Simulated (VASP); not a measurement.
# TaAgO3 (Pm-3m) in VASP: a series of runs

The runs below take TaAgO3 through single point, with PBEsol.

All numbers are computed with VASP 6.6.1; they aren't measurements. Logs are shortened: lines on timing, memory, paths and dates and some standing lists are left out, and cuts for length are marked.

**1. Starting point**

It takes space group Pm-3m (No. 221, cubic). Conventional cell: a = 3.999 Å, b = 3.999 Å, c = 3.999 Å, α = 90.00°, β = 90.00°, γ = 90.00°. Ta (site symmetry m-3m) is surrounded by 6 O at 2.00 Å. Ag (site symmetry m-3m) has 12 O at 2.83 Å as nearest neighbours. O (site symmetry 4/mmm) has 2 Ta at 2.00 Å as nearest neighbours.

Measurements of this composition are mostly on another form, of space group No. 161.

**2. Single point, PBEsol**

Input file INCAR:

```
SYSTEM = TaAgO3
PREC     = Accurate       ! precision mode
ENCUT    = 520            ! plane-wave cutoff, eV
EDIFF    = 1E-6           ! SCF threshold, eV
ISMEAR   = 0              ! smearing method
SIGMA    = 0.05           ! smearing width, eV
LREAL    = .False.        ! projectors in reciprocal space
LASPH    = .True.         ! aspherical terms in the spheres
NELM     = 80             ! most SCF steps
ALGO     = Fast           ! electronic algorithm
ISIF     = 2              ! what is computed and relaxed
LWAVE    = .False.        ! write WAVECAR
LCHARG   = .False.        ! write CHGCAR
GGA      = PS             ! functional
NBANDS   = 28             ! bands
```

Input file KPOINTS:

```
Automatic mesh
0
Gamma
  8 8 8
  0 0 0
```

Input file POSCAR:

```
TaAgO3
1.0
    3.9993700000      0.0000000000      0.0000000000
    0.0000000000      3.9993700000      0.0000000000
    0.0000000000      0.0000000000      3.9993700000
Ta Ag O
1 1 3
Direct
    0.0000000000      0.0000000000      0.0000000000
    0.5000000000      0.5000000000      0.5000000000
    0.0000000000      0.0000000000      0.5000000000
    0.0000000000      0.5000000000      0.0000000000
    0.5000000000      0.0000000000      0.0000000000
```

Potentials or basis: VASP PAW PBE potentials, release 64 (Ta_pv, Ag, O).

The run is started by

```console
$ cat potpaw_PBE.64/Ta_pv/POTCAR potpaw_PBE.64/Ag/POTCAR potpaw_PBE.64/O/POTCAR > POTCAR
$ mpirun -np 1 vasp_std > vasp.out
```

OUTCAR:

```text
SYSTEM = TaAgO3
   PREC = Accurate
   ENCUT = 520
   EDIFF = 1E-6
   ISMEAR = 0
   LREAL = .False.
   LASPH = .True.
   NELM = 80
   ISIF = 2
   GGA = PS

 ion  position               nearest neighbor table
   1  0.000  0.000  0.000-   3 2.00   4 2.00   5 2.00   3 2.00   4 2.00   5 2.00   2 3.46   2 3.46
                             2 3.46   2 3.46   2 3.46   2 3.46   2 3.46   2 3.46
   2  0.500  0.500  0.500-   1 3.46   1 3.46   1 3.46   1 3.46   1 3.46   1 3.46   1 3.46   1 3.46

   3  0.000  0.000  0.500-   1 2.00   1 2.00
   4  0.000  0.500  0.000-   1 2.00   1 2.00
   5  0.500  0.000  0.000-   1 2.00   1 2.00

  LATTYP: Found a simple cubic cell.
 ALAT       =     3.9993700000

  Lattice vectors:

 A1 = (   3.9993700000,   0.0000000000,   0.0000000000)
 A2 = (   0.0000000000,   3.9993700000,   0.0000000000)
 A3 = (   0.0000000000,   0.0000000000,   3.9993700000)

Analysis of symmetry for initial positions (statically):
=====================================================================
 Subroutine PRICEL returns:
 Original cell was already a primitive cell.

 Routine SETGRP: Setting up the symmetry group for a
 simple cubic supercell.

 Subroutine GETGRP returns: Found 48 space group operations
 (whereof 48 operations were pure point group operations)
 out of a pool of 48 trial point group operations.

The static configuration has the point symmetry O_h .

Analysis of symmetry for dynamics (positions and initial velocities):
=====================================================================
 Subroutine PRICEL returns:
 Original cell was already a primitive cell.

 Routine SETGRP: Setting up the symmetry group for a
 simple cubic supercell.

 Subroutine GETGRP returns: Found 48 space group operations
 (whereof 48 operations were pure point group operations)
 out of a pool of 48 trial point group operations.

The dynamic configuration has the point symmetry O_h .

 Subroutine INISYM returns: Found 48 space group operations
 (whereof 48 operations are pure point group operations),
 and found     1 'primitive' translations

----------------------------------------------------------------------------------------

                                     Primitive cell

  volume of cell :      63.9698

  direct lattice vectors                    reciprocal lattice vectors
[... 90 lines left out ...]
   LASPH  =      T    aspherical Exc in radial PAW
   ENCUT  =  520.0 eV  38.22 Ry    6.18 a.u.   7.44  7.44  7.44*2*pi/ulx,y,z
   NELM   =     80;   NELMIN=  2; NELMDL= -5     # of ELM steps
   EDIFF  = 0.1E-05   stopping-criterion for ELM
   LREAL  =      F    real-space projection
   EDIFFG = 0.1E-04   stopping-criterion for IOM
   NSW    =      0    number of steps for IOM
   IBRION =     -1    ionic relax: 0-MD 1-quasi-New 2-CG
   NFREE  =      0    steps in history (QN), initial steepest desc. (CG)
   ISIF   =      2    stress and relaxation
   ISYM   =      2    0-nonsym 1-usesym 2-fastsym
   POTIM  = 0.5000    time-step for ionic-motion
   TEBEG  =    0.0;   TEEND  =   0.0 temperature during run
   PSTRESS=    0.0 pullay stress
   NELECT =      40.0000    total number of electrons
   NUPDOWN=      -1.0000    fix difference up-down
   EMIN   =  10.00;   EMAX   =-10.00  energy-range for DOS
   EFERMI =   0.00;   METHOD = LEGACY
   ISMEAR =     0;   SIGMA  =   0.05  broadening in eV -4-tet -1-fermi 0-gaus
   EFERMI_NEDOS =   21; number of points for ismear=-14 and -15
   IALGO  =     68    algorithm
   IMIX   =      4    mixing-type and parameters
     AMIX     =   0.40;   BMIX     =  1.00
     AMIX_MAG =   1.60;   BMIX_MAG =  1.00
  volume/ion in A,a.u.               =      12.79        86.34
  Fermi-wavevector in a.u.,A,eV,Ry     =   1.399920  2.645465 26.664374  1.959776
  Thomas-Fermi vector in A             =   2.522932
   LORBIT       =      0    0 simple, 1 ext, 2 COOP (PROOUT), +10 PAW based schemes
   GGA     = PS    functional components
   LHFCALC =     F    Hartree Fock is set to
   AEXX    =    0.0000 exact exchange contribution
   IVDW    =     0    specifies the selected vdW correction
   LEPSILON=     F    determine dielectric tensor
   LRPA    =     F    only Hartree local field effects (RPA)
 non-spin polarized calculation
 RMM-DIIS sequential band-by-band and
 Gauss-broadening in eV      SIGMA  =   0.05
  energy-cutoff  :      520.00
  volume of cell :       63.97
 maximum number of plane-waves:      1751
 NGX is ok and might be reduce to    30
   NGX = 15   NGY = 15   NGZ = 15

 number of electron      39.9999969 magnetization

 Free energy of the ion-electron system (eV)
  ---------------------------------------------------
  ext. energy  EPLUGINS =         0.00000000
  ---------------------------------------------------
  free energy    TOTEN  =       -41.32148318 eV

  energy without entropy =      -41.32148318  energy(sigma->0) =      -41.32148318

 E-fermi :   3.5167     XC(G=0): -11.5585

 val. band max:        3.2214496495   @ k =   0.5000   0.5000   0.0000
 cond. band min:       4.7786694723   @ k =   0.0000   0.0000   0.0000
 fundamental gap:      1.5572198228
 Fermi energy:         3.5167365756

 k-point     1 :       0.0000    0.0000    0.0000
  band No.  band energies     occupation
      1     -31.2386      2.00000
      2     -31.2386      2.00000
      3     -31.2386      2.00000
      4     -14.6776      2.00000
      5     -13.8406      2.00000
      6     -13.8406      2.00000
[... 733 lines left out ...]
     27      11.8116      0.00000
     28      13.2162      0.00000

 [... further k-points ...]
[... 5 lines left out ...]
  --------------------------------------------------------------------------------------
  -------------------------------------------------------------------------------------
  Total       -2.7625352     -2.7625352     -2.7625352     -0.0000000     -0.0000000      0.0000000
  in kB      -69.1900505    -69.1900505    -69.1900505     -0.0000000     -0.0000000      0.0000000
  external PRESSURE =     -69.1900505 kB  Pullay stress =       0.0000000 kB

 VOLUME and BASIS-vectors are now :
 -----------------------------------------------------------------------------
  energy-cutoff  :      520.00
  volume of cell :       63.97
      direct lattice vectors                 reciprocal lattice vectors
     3.999370000  0.000000000  0.000000000     0.250039381  0.000000000  0.000000000
     0.000000000  3.999370000  0.000000000     0.000000000  0.250039381  0.000000000
     0.000000000  0.000000000  3.999370000     0.000000000  0.000000000  0.250039381

 POSITION                                       TOTAL-FORCE (eV/Angst)
 -----------------------------------------------------------------------------------
      0.00000      0.00000      0.00000         0.000000      0.000000      0.000000
      1.99968      1.99968      1.99968         0.000000      0.000000      0.000000
      0.00000      0.00000      1.99968         0.000000      0.000000      0.000000
      0.00000      1.99968      0.00000         0.000000      0.000000      0.000000
      1.99968      0.00000      0.00000         0.000000      0.000000      0.000000
 -----------------------------------------------------------------------------------
    total drift:                                0.000000     -0.000000      0.000000

  FREE ENERGIE OF THE ION-ELECTRON SYSTEM (eV)
  ---------------------------------------------------
  free  energy   TOTEN  =       -41.3214831795 eV

  energy  without entropy=      -41.3214831795  energy(sigma->0) =      -41.32148318
```

OSZICAR:

```text
N       E                     dE             d eps       ncg     rms          rms(c)
DAV:   1     0.321179450055E+03    0.32118E+03   -0.21816E+04  1960   0.143E+03
DAV:   2    -0.285194570411E+02   -0.34970E+03   -0.33735E+03  2228   0.381E+02
DAV:   3    -0.488077480498E+02   -0.20288E+02   -0.20095E+02  2388   0.925E+01
DAV:   4    -0.490103158713E+02   -0.20257E+00   -0.20240E+00  2212   0.978E+00
DAV:   5    -0.490122027097E+02   -0.18868E-02   -0.18867E-02  2320   0.924E-01    0.329E+01
RMM:   6    -0.416371430202E+02    0.73751E+01   -0.26304E+01  2089   0.262E+01    0.137E+01
RMM:   7    -0.413947457757E+02    0.24240E+00   -0.16481E+00  2162   0.713E+00    0.833E+00
RMM:   8    -0.413321012348E+02    0.62645E-01   -0.57764E-01  2166   0.488E+00    0.112E+00
RMM:   9    -0.413220039093E+02    0.10097E-01   -0.69917E-02  2310   0.135E+00    0.297E-01
RMM:  10    -0.413215363909E+02    0.46752E-03   -0.21131E-02  2339   0.745E-01    0.167E-01
RMM:  11    -0.413214587716E+02    0.77619E-04   -0.20355E-03  2343   0.263E-01    0.457E-02
RMM:  12    -0.413215133510E+02   -0.54579E-04   -0.61949E-04  2502   0.114E-01    0.468E-02
RMM:  13    -0.413214804377E+02    0.32913E-04   -0.15379E-04  2320   0.763E-02    0.155E-02
RMM:  14    -0.413214833873E+02   -0.29497E-05   -0.35776E-05  2360   0.381E-02    0.822E-03
RMM:  15    -0.413214831795E+02    0.20779E-06   -0.83264E-06  2063   0.163E-02
   1 F= -.41321483E+02 E0= -.41321483E+02  d E =-.117778E-18
```

It took 91 s on 1 thread of Intel Xeon Platinum 8488C (Sapphire Rapids), shared host; peak memory 0.2 GiB.

Results:

```yaml
Free_energy: -41.3215 eV
Pressure: -6.9 GPa
Band_gap_on_the_k_mesh: 1.56 eV, indirect (least direct gap 2.12 eV)
```

Levels at points of the mesh, in eV from the valence-band top:
```
           k point  band 18  band 19  band 20  band 21  band 22  band 23
(0.00, 0.00, 0.00)    -1.10    -1.10    -1.10     1.56     2.10     2.10
(0.50, 0.00, 0.00)    -0.24    -0.18    -0.18     1.94     4.59     4.59
(0.50, 0.50, 0.00)    -0.57    -0.57     0.00     4.65     4.65     5.10
(0.50, 0.50, 0.50)    -0.33    -0.33    -0.33     3.29     6.00     6.00
```

Caveat: the PAW data sets were made with another functional, which shifts forces and pressure a little; spin-orbit coupling is left out, which moves the levels of the heavy elements. A k mesh can miss the band edges.

**3. Single point, PBEsol**

Input file INCAR:

```
PREC = Accurate
ENCUT = 520
EDIFF = 1E-6
ISMEAR = 0
SIGMA = 0.05
LREAL = F
LASPH = T
NELM = 100
ALGO = Normal
ISIF = 2
LWAVE = F
LCHARG = T
GGA = PS
LELF = T
LVHAR = T
NBANDS = 28
```

Input file KPOINTS:

```
Automatic mesh
0
Gamma
  8 8 8
```

POSCAR is that of step 2.

Potentials or basis: VASP PAW PBE potentials, release 64 (Ta_pv, Ag, O).

The run is started by

```console
$ cat potpaw_PBE.64/Ta_pv/POTCAR potpaw_PBE.64/Ag/POTCAR potpaw_PBE.64/O/POTCAR > POTCAR
$ mpirun -np 1 vasp_std > vasp.out
```

Wall time 46 s (1 thread of Intel Xeon Platinum 8488C (Sapphire Rapids), shared host); peak memory 0.21 GiB.

The run converged. Its results:

| Item | Value |
| --- | --- |
| Free energy | -41.3215 eV |
| Pressure | -6.9 GPa |
| Band gap on the k mesh | 1.56 eV, indirect (least direct gap 2.12 eV) |

Levels at points of the mesh, in eV from the valence-band top:
```tsv
k point	band 17	band 18	band 19	band 20	band 21	band 22	band 23	band 24
(0.00, 0.00, 0.00)	-1.38	-1.10	-1.10	-1.10	1.56	2.10	2.10	2.10
(0.50, 0.00, 0.00)	-1.37	-0.24	-0.18	-0.18	1.94	4.59	4.59	4.81
(0.50, 0.50, 0.00)	-1.27	-0.57	-0.57	0.00	4.65	4.65	5.10	6.06
(0.50, 0.50, 0.50)	-1.27	-0.33	-0.33	-0.33	3.29	6.00	6.00	6.00
```

Caveat: the PAW data sets were made with another functional, which shifts forces and pressure a little; spin-orbit coupling is left out, which moves the levels of the heavy elements. A k mesh can miss the band edges.
